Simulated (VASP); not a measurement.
**PbS: convergence with the plane-wave cutoff and smearing**

A convergence test on PbS: the plane-wave cutoff and smearing. The series runs use LDA. The plane-wave cutoff tried: ENCUT = 160; ENCUT = 190; ENCUT = 230; ENCUT = 260; ENCUT = 300; ENCUT = 340; ENCUT = 410; ENCUT = 520. The smearing tried: ISMEAR = -1, SIGMA = 0.01; ISMEAR = -1, SIGMA = 0.05; ISMEAR = -1, SIGMA = 0.1; ISMEAR = -1, SIGMA = 0.2; ISMEAR = -1, SIGMA = 0.5; ISMEAR = 1, SIGMA = 0.01; ISMEAR = 1, SIGMA = 0.05; ISMEAR = 1, SIGMA = 0.1; ISMEAR = 1, SIGMA = 0.2; ISMEAR = 1, SIGMA = 0.5; ISMEAR = -5. The start is a computed cell from the Materials Project.

Program: VASP 6.6.1. Level of theory: LDA; plane waves and PAW (Pb_d, S). Results are calculated unless marked as measured.

This is a report of a sequence of runs, with most program output left out.

**1. The starting structure**

Symmetry: Pnma, No. 62, orthorhombic system. The conventional cell has a = 8.433 Å, b = 4.231 Å, c = 5.982 Å, α = 90.00°, β = 90.00°, γ = 90.00°. Nearest to Pb lie 6 S at 2.98 to 3.00 Å. Nearest to S lie 6 Pb at 2.98 to 3.00 Å. Farther neighbours and most contacts between anions are not listed.

As a file:

```xyz
8
Lattice="8.4332 0.0000 0.0000 0.0000 4.2305 0.0000 0.0000 0.0000 5.9825" Properties=species:S:1:pos:R:3 pbc="T T T"
Pb    1.0437    3.1729    4.4874
Pb    5.2603    3.1729    4.4863
Pb    7.3895    1.0576    1.4951
Pb    3.1729    1.0576    1.4962
S     7.3770    1.0576    4.4925
S     3.1604    1.0576    4.4812
S     1.0562    3.1729    1.4899
S     5.2728    3.1729    1.5013
```

**2. Plane-wave cutoff: ENCUT = 160**

The basis grows with ENCUT, and energy and stress both move with it. LDA, the lowest rung, knows the local density alone.

The input, INCAR:

```
SYSTEM = PbS
PREC = Accurate
ENCUT = 160
EDIFF = 1E-06
NELM = 100
ISMEAR = -1
SIGMA = 0.05
LREAL = .FALSE.
ALGO = Normal
GGA = CA
NBANDS = 49
LORBIT = 11
LWAVE = .FALSE.
LCHARG = .FALSE.
KPAR = 4
NCORE = 2
ISIF = 2
```

The input, POSCAR:

```
PbS
1.0
    8.4331939300      0.0000000000      0.0000000000
    0.0000000000      4.2305071600      0.0000000000
    0.0000000000      0.0000000000      5.9824948000
Pb S
4 4
Direct
    0.1237649400      0.7500000000      0.7500887600
    0.6237649400      0.7500000000      0.7499112400
    0.8762350600      0.2500000000      0.2499112400
    0.3762350600      0.2500000000      0.2500887600
    0.8747563400      0.2500000000      0.7509490300
    0.3747563400      0.2500000000      0.7490509700
    0.1252436600      0.7500000000      0.2490509700
    0.6252436600      0.7500000000      0.2509490300
```

The input, KPOINTS:

```
Automatic mesh
0
Gamma
3 5 4
0 0 0
```

Potentials, in the order of the species: Pb_d and S (PBE family, release 64).

Command:

```sh
> mpirun -np 8 vasp_std
```

The job ended after 11 s (8 MPI ranks of Intel Xeon Platinum 8488C (Sapphire Rapids), shared host; peak memory 1.1 GiB).

The gap is read on the k-mesh alone, so it is an upper bound where the band edges lie off the mesh. Spin-orbit coupling is off here; with elements this heavy it splits and shifts levels by tenths of an eV or more. The PAW data sets were made with PBE, though LDA sets exist; this is a small mismatch.

A gap read on the k-mesh alone can miss the band edges.

Numbers from this step:

```
SCF cycles                     : 13
electrons                      : 80
bands                          : 49
irreducible k-points           : 18
symmetry operations            : 8
free energy (TOTEN)            : -28.35 eV
energy at zero smearing        : -28.35 eV
Fermi energy                   : 5.356 eV
pressure                       : -123.0 GPa
metallic                       : no
valence top at k               : 0, 0, 0.5
conduction bottom at k         : 0, 0, 0.5
least direct gap at k          : 0, 0, 0.5
gap on the k-mesh              : 0.2919 eV
least direct gap on the k-mesh : 0.2919 eV
```

The series starts at -3.5440 eV an atom and -122.96 GPa, after 13 cycles in 11 s.

**3. Plane-wave cutoff: ENCUT = 190**

INCAR: that of step 2 with these lines changed.

```diff
@@ -2,3 +2,3 @@
 PREC = Accurate
-ENCUT = 160
+ENCUT = 190
 EDIFF = 1E-06
```

POSCAR is that of step 2.

KPOINTS is that of step 2.

Command:

```sh
> mpirun -np 8 vasp_std
```

Run time: 14 s. Hardware: 8 MPI ranks; peak memory 1.1 GiB.

Against the run before the energy moves by -1328.40 meV an atom and the pressure by +92.93 GPa, after 13 cycles in 14 s.

**4. Plane-wave cutoff: ENCUT = 230**

INCAR: that of step 3 with these lines changed.

```diff
@@ -2,3 +2,3 @@
 PREC = Accurate
-ENCUT = 190
+ENCUT = 230
 EDIFF = 1E-06
```

POSCAR is that of step 3.

KPOINTS is that of step 3.

Command:

```sh
> mpirun -np 8 vasp_std
```

Run time: 15 s. Hardware: 8 MPI ranks; peak memory 1.2 GiB; 64 s of CPU time.

Against the run before the energy moves by -116.70 meV an atom and the pressure by +23.79 GPa, after 12 cycles in 15 s.

**5. Plane-wave cutoff: ENCUT = 260**

INCAR: that of step 4 with these lines changed.

```diff
@@ -2,3 +2,3 @@
 PREC = Accurate
-ENCUT = 230
+ENCUT = 260
 EDIFF = 1E-06
```

POSCAR is that of step 4.

KPOINTS is that of step 4.

Command:

```sh
> mpirun -np 8 vasp_std
```

The job ended after 16 s (8 MPI ranks; peak memory 1.3 GiB).

Against the run before the energy moves by -12.13 meV an atom and the pressure by +2.13 GPa, after 12 cycles in 16 s.

**6. Plane-wave cutoff: ENCUT = 300**

INCAR: that of step 5 with these lines changed.

```diff
@@ -2,3 +2,3 @@
 PREC = Accurate
-ENCUT = 260
+ENCUT = 300
 EDIFF = 1E-06
```

POSCAR is that of step 5.

KPOINTS is that of step 5.

Command:

```sh
> mpirun -np 8 vasp_std
```

Elapsed: 16 s, on 8 MPI ranks; peak memory 1.3 GiB.

Against the run before the energy moves by -3.59 meV an atom and the pressure by +0.07 GPa, after 12 cycles in 16 s.

**7. Plane-wave cutoff: ENCUT = 340**

INCAR: that of step 6 with these lines changed.

```diff
@@ -2,3 +2,3 @@
 PREC = Accurate
-ENCUT = 300
+ENCUT = 340
 EDIFF = 1E-06
```

POSCAR is that of step 6.

KPOINTS is that of step 6.

Command:

```sh
> mpirun -np 8 vasp_std
```

Wall time 18 s (8 MPI ranks); peak memory 1.4 GiB.

Against the run before the energy moves by +0.17 meV an atom and the pressure by +0.16 GPa, after 12 cycles in 18 s.

**8. Plane-wave cutoff: ENCUT = 410**

INCAR: that of step 7 with these lines changed.

```diff
@@ -2,3 +2,3 @@
 PREC = Accurate
-ENCUT = 340
+ENCUT = 410
 EDIFF = 1E-06
```

POSCAR is that of step 7.

KPOINTS is that of step 7.

Command:

```sh
> mpirun -np 8 vasp_std
```

The job ended after 25 s (8 MPI ranks; peak memory 1.5 GiB).

Against the run before the energy moves by +0.19 meV an atom and the pressure by +0.33 GPa, after 13 cycles in 25 s.

**9. Plane-wave cutoff: ENCUT = 520**

INCAR: that of step 8 with these lines changed.

```diff
@@ -2,3 +2,3 @@
 PREC = Accurate
-ENCUT = 410
+ENCUT = 520
 EDIFF = 1E-06
```

POSCAR is that of step 8.

KPOINTS is that of step 8.

Command:

```sh
> mpirun -np 8 vasp_std
```

Wall time 30 s (8 MPI ranks); peak memory 1.8 GiB.

Against the run before the energy moves by -0.24 meV an atom and the pressure by -0.05 GPa, after 13 cycles in 30 s.

**10. The plane-wave cutoff series as a table**

This step: convergence of LDA results with the cutoff; plane waves and PAW (VASP 6.6.1).

No new run; the numbers come from the runs before.

Differences are taken from the run with ENCUT = 520. Results of the series, by row:

```
    setting     status  energy less the reference (meV/atom)  pressure (GPa)  largest force difference (meV/Å)  gap (eV)  SCF cycles  wall time (s)
ENCUT = 160  converged                                  1461            -123                             10.39    0.2919          13           11.2
ENCUT = 190  converged                                 132.3          -30.03                             5.607    0.2855          13           13.8
ENCUT = 230  converged                                 15.61          -6.242                             1.159    0.2782          12           14.8
ENCUT = 260  converged                                 3.478          -4.111                             0.597    0.2814          12           15.8
ENCUT = 300  converged                               -0.1136          -4.041                             0.659    0.2842          12           15.8
ENCUT = 340  converged                               0.05214          -3.882                             0.176     0.284          12             18
ENCUT = 410  converged                                0.2434          -3.548                             0.307    0.2839          13             25
ENCUT = 520  converged                                     0          -3.593                                 0    0.2843          13             30
```

**11. Smearing: ISMEAR = -1, SIGMA = 0.01**

This step: LDA; plane waves and PAW (Pb_d, S) (VASP 6.6.1).

With a gap, smearing should do nothing until its tail reaches across the gap.

INCAR: that of step 9 with these lines changed.

```diff
@@ -2,3 +2,3 @@
 PREC = Accurate
-ENCUT = 520
+ENCUT = 400
 EDIFF = 1E-06
@@ -6,3 +6,3 @@
 ISMEAR = -1
-SIGMA = 0.05
+SIGMA = 0.01
 LREAL = .FALSE.
```

POSCAR is that of step 9.

KPOINTS is that of step 9.

Command:

```sh
> mpirun -np 8 vasp_std
```

The job ended after 23 s (8 MPI ranks; peak memory 1.5 GiB).

Numbers from this step:

* SCF cycles: 12
* pressure: -3.554 GPa
* gap on the k-mesh: 0.2831 eV
* least direct gap on the k-mesh: 0.2831 eV

The series starts at -5.0046 eV an atom and -3.55 GPa, after 12 cycles in 23 s. The entropy term T·S comes to 0.00 meV an atom in size.

**12. Smearing: ISMEAR = -1, SIGMA = 0.05**

INCAR: that of step 11 with these lines changed.

```diff
@@ -6,3 +6,3 @@
 ISMEAR = -1
-SIGMA = 0.01
+SIGMA = 0.05
 LREAL = .FALSE.
```

POSCAR is that of step 11.

KPOINTS is that of step 11.

Command:

```sh
> mpirun -np 8 vasp_std
```

Run time: 23 s. Hardware: 8 MPI ranks; peak memory 1.5 GiB.

Against the run before the energy at zero width moves by +0.04 meV an atom and the pressure by -0.01 GPa, after 12 cycles in 23 s. The entropy term T·S comes to 0.18 meV an atom in size.

**13. Smearing: ISMEAR = -1, SIGMA = 0.1**

INCAR: that of step 12 with these lines changed.

```diff
@@ -6,3 +6,3 @@
 ISMEAR = -1
-SIGMA = 0.05
+SIGMA = 0.1
 LREAL = .FALSE.
```

POSCAR is that of step 12.

KPOINTS is that of step 12.

Command:

```sh
> mpirun -np 8 vasp_std
```

It took 24 s on 8 MPI ranks; peak memory 1.5 GiB; 2.4 min of CPU time.

Against the run before the energy at zero width moves by +0.08 meV an atom and the pressure by -0.02 GPa, after 12 cycles in 24 s. The entropy term T·S comes to 1.04 meV an atom in size.

**14. Smearing: ISMEAR = -1, SIGMA = 0.2**

INCAR: that of step 13 with these lines changed.

```diff
@@ -6,3 +6,3 @@
 ISMEAR = -1
-SIGMA = 0.1
+SIGMA = 0.2
 LREAL = .FALSE.
```

POSCAR is that of step 13.

KPOINTS is that of step 13.

Command:

```sh
> mpirun -np 8 vasp_std
```

It took 19 s on 8 MPI ranks; peak memory 1.4 GiB.

Against the run before the energy at zero width moves by +1.74 meV an atom and the pressure by -0.03 GPa, after 12 cycles in 19 s. The entropy term T·S comes to 9.53 meV an atom in size.

**15. Smearing: ISMEAR = -1, SIGMA = 0.5**

INCAR: that of step 14 with these lines changed.

```diff
@@ -6,3 +6,3 @@
 ISMEAR = -1
-SIGMA = 0.2
+SIGMA = 0.5
 LREAL = .FALSE.
```

POSCAR is that of step 14.

KPOINTS is that of step 14.

Command:

```sh
> mpirun -np 8 vasp_std
```

The job ended after 29 s (8 MPI ranks; peak memory 1.5 GiB).

Against the run before the energy at zero width moves by +40.43 meV an atom and the pressure by +0.26 GPa, after 20 cycles in 29 s. The entropy term T·S comes to 218.69 meV an atom in size.

**16. Smearing: ISMEAR = 1, SIGMA = 0.01**

INCAR: that of step 15 with these lines changed.

```diff
@@ -5,4 +5,4 @@
 NELM = 100
-ISMEAR = -1
-SIGMA = 0.5
+ISMEAR = 1
+SIGMA = 0.01
 LREAL = .FALSE.
```

POSCAR is that of step 15.

KPOINTS is that of step 15.

Command:

```sh
> mpirun -np 8 vasp_std
```

The job ended after 18 s (8 MPI ranks; peak memory 1.5 GiB; 98 s of CPU time).

Methfessel-Paxton smearing is not meant for a cell with a gap.

Against the first of the series the energy at zero width stays within 0.01 meV an atom and the pressure within 0.01 GPa, after 12 cycles in 18 s. The entropy term T·S comes to 0.00 meV an atom in size.

**17. Smearing: ISMEAR = 1, SIGMA = 0.05**

INCAR: that of step 16 with these lines changed.

```diff
@@ -6,3 +6,3 @@
 ISMEAR = 1
-SIGMA = 0.01
+SIGMA = 0.05
 LREAL = .FALSE.
```

POSCAR is that of step 16.

KPOINTS is that of step 16.

Command:

```sh
> mpirun -np 8 vasp_std
```

Run time: 21 s. Hardware: 8 MPI ranks; peak memory 1.4 GiB.

Against the run before the energy at zero width moves by +0.01 meV an atom while the pressure stays within 0.01 GPa, after 12 cycles in 21 s. The entropy term T·S comes to 0.01 meV an atom in size.

**18. Smearing: ISMEAR = 1, SIGMA = 0.1**

INCAR: that of step 17 with these lines changed.

```diff
@@ -6,3 +6,3 @@
 ISMEAR = 1
-SIGMA = 0.05
+SIGMA = 0.1
 LREAL = .FALSE.
```

POSCAR is that of step 17.

KPOINTS is that of step 17.

Command:

```sh
> mpirun -np 8 vasp_std
```

Wall time 20 s (8 MPI ranks); peak memory 1.5 GiB; 1.8 min of CPU time.

Against the run before the energy at zero width stays within 0.01 meV an atom and the pressure within 0.01 GPa, after 12 cycles in 20 s. The entropy term T·S comes to 0.05 meV an atom in size.

**19. Smearing: ISMEAR = 1, SIGMA = 0.2**

INCAR: that of step 18 with these lines changed.

```diff
@@ -6,3 +6,3 @@
 ISMEAR = 1
-SIGMA = 0.1
+SIGMA = 0.2
 LREAL = .FALSE.
```

POSCAR is that of step 18.

KPOINTS is that of step 18.

Command:

```sh
> mpirun -np 8 vasp_std
```

It took 25 s on 8 MPI ranks; peak memory 1.5 GiB.

Against the run before the energy at zero width moves by +0.07 meV an atom and the pressure by -0.01 GPa, after 12 cycles in 25 s. The entropy term T·S comes to 0.02 meV an atom in size.

**20. Smearing: ISMEAR = 1, SIGMA = 0.5**

INCAR: that of step 19 with these lines changed.

```diff
@@ -6,3 +6,3 @@
 ISMEAR = 1
-SIGMA = 0.2
+SIGMA = 0.5
 LREAL = .FALSE.
```

POSCAR is that of step 19.

KPOINTS is that of step 19.

Command:

```sh
> mpirun -np 8 vasp_std
```

Elapsed: 22 s, on 8 MPI ranks; peak memory 1.5 GiB.

Against the run before the energy at zero width moves by -1.40 meV an atom and the pressure by -0.10 GPa, after 12 cycles in 22 s. The entropy term T·S comes to 9.17 meV an atom in size.

**21. Smearing: ISMEAR = -5**

INCAR: that of step 20 with these lines changed.

```diff
@@ -5,4 +5,4 @@
 NELM = 100
-ISMEAR = 1
-SIGMA = 0.5
+ISMEAR = -5
+SIGMA = 0.05
 LREAL = .FALSE.
```

POSCAR is that of step 20.

KPOINTS is that of step 20.

Command:

```sh
> mpirun -np 8 vasp_std
```

The job ended after 25 s (8 MPI ranks; peak memory 1.5 GiB).

Against the first of the series the energy at zero width stays within 0.01 meV an atom and the pressure within 0.01 GPa, after 12 cycles in 25 s.

**22. The smearing series as a table**

This step: convergence of LDA results with the smearing; plane waves and PAW (VASP 6.6.1).

Derived from the runs above.

Differences are taken from the run with ISMEAR = -1, SIGMA = 0.01. Results of the series, by row:

```
                  setting     status  energy less the reference (meV/atom)  pressure (GPa)  largest force difference (meV/Å)  gap (eV)  SCF cycles  wall time (s)
ISMEAR = -1, SIGMA = 0.01  converged                                     0          -3.554                                 0    0.2831          12             23
ISMEAR = -1, SIGMA = 0.05  converged                               0.04213          -3.563                              0.13    0.2836          12             23
 ISMEAR = -1, SIGMA = 0.1  converged                                0.1266          -3.587                             0.464    0.2849          12             24
 ISMEAR = -1, SIGMA = 0.2  converged                                 1.866          -3.621                             0.782    0.2881          12           18.8
 ISMEAR = -1, SIGMA = 0.5  converged                                  42.3          -3.357                             2.328    0.3231          20             29
 ISMEAR = 1, SIGMA = 0.01  converged                               0.00161          -3.554                                 0    0.2831          12           18.4
 ISMEAR = 1, SIGMA = 0.05  converged                              0.008051          -3.554                                 0    0.2831          12             21
  ISMEAR = 1, SIGMA = 0.1  converged                              0.009817          -3.552                             0.022     0.283          12             20
  ISMEAR = 1, SIGMA = 0.2  converged                               0.08277          -3.559                             0.086    0.2834          12             25
  ISMEAR = 1, SIGMA = 0.5  converged                                -1.319          -3.663                             0.866     0.283          12             22
              ISMEAR = -5  converged                              -1.25e-6          -3.554                                 0    0.2831          12             25
```

**23. What came out**

| Quantity | Value |
| --- | --- |
| plane-wave cutoff from which the energy stays within 10 meV/atom of the reference | ENCUT = 260 |
| plane-wave cutoff from which the energy stays within 1 meV/atom of the reference | ENCUT = 300 |
| plane-wave cutoff from which the pressure stays within 0.2 GPa of the reference | ENCUT = 410 |
| spread of the pressure over the plane-wave cutoff | 119 GPa |
| spread of the energy over the plane-wave cutoff | 1461 meV/atom |
| spread of the pressure over the smearing | 0.306 GPa |
| spread of the energy over the smearing | 43.6 meV/atom |

In words: From ENCUT = 300 on, the energy stays within 1 meV an atom of the reference, at 53 % of its time. The pressure holds within 0.2 GPa from ENCUT = 410 on. These cutoffs are 0.6 to 2 times the default of the data sets, about 260 eV; at the default the run is off by +3.5 meV an atom, -0.52 GPa, 0.6 meV/Å in forces, and at 1.3 times by +0.1 meV an atom, -0.29 GPa, 0.2 meV/Å in forces. Energy differences between like cells converge faster than these totals. The usual rule keeps the entropy term T·S under 1 meV an atom, which holds up to a width of 0.05 eV for Fermi-Dirac and 0.2 eV for first-order Methfessel-Paxton. Farthest in energy from the narrowest smearing lies ISMEAR = -1, SIGMA = 0.5 (+42.3 meV an atom, +0.20 GPa, 2.3 meV/Å in forces). Methfessel-Paxton smearing is made for metals and can give negative occupations at band edges. Differences are taken from the run with ENCUT = 520, which is itself not the exact limit. The runs at ENCUT = 160; ENCUT = 190; ENCUT = 230 are over 30 meV an atom or 2 GPa off and describe the material poorly.

[Lines on the potential files, build, host, timing and source positions are cut from VASP's logs without a mark.]

[Logs are printed without paths, hosts, clocks, repeated set-up lines and the standing remarks that a program may print on its own settings, such as how far it seeks lower states.]

[Hosts, paths, dates, database ids (printed as entryN), source tags and the programs' standing remarks are cut or masked in the printed files.]

[A measured line is paired with the nearest computed mode of its activity, which favours agreement.]

[In band tables of VASP the shares of atoms and orbitals are scaled to a sum of 1 inside the atoms' spheres.]
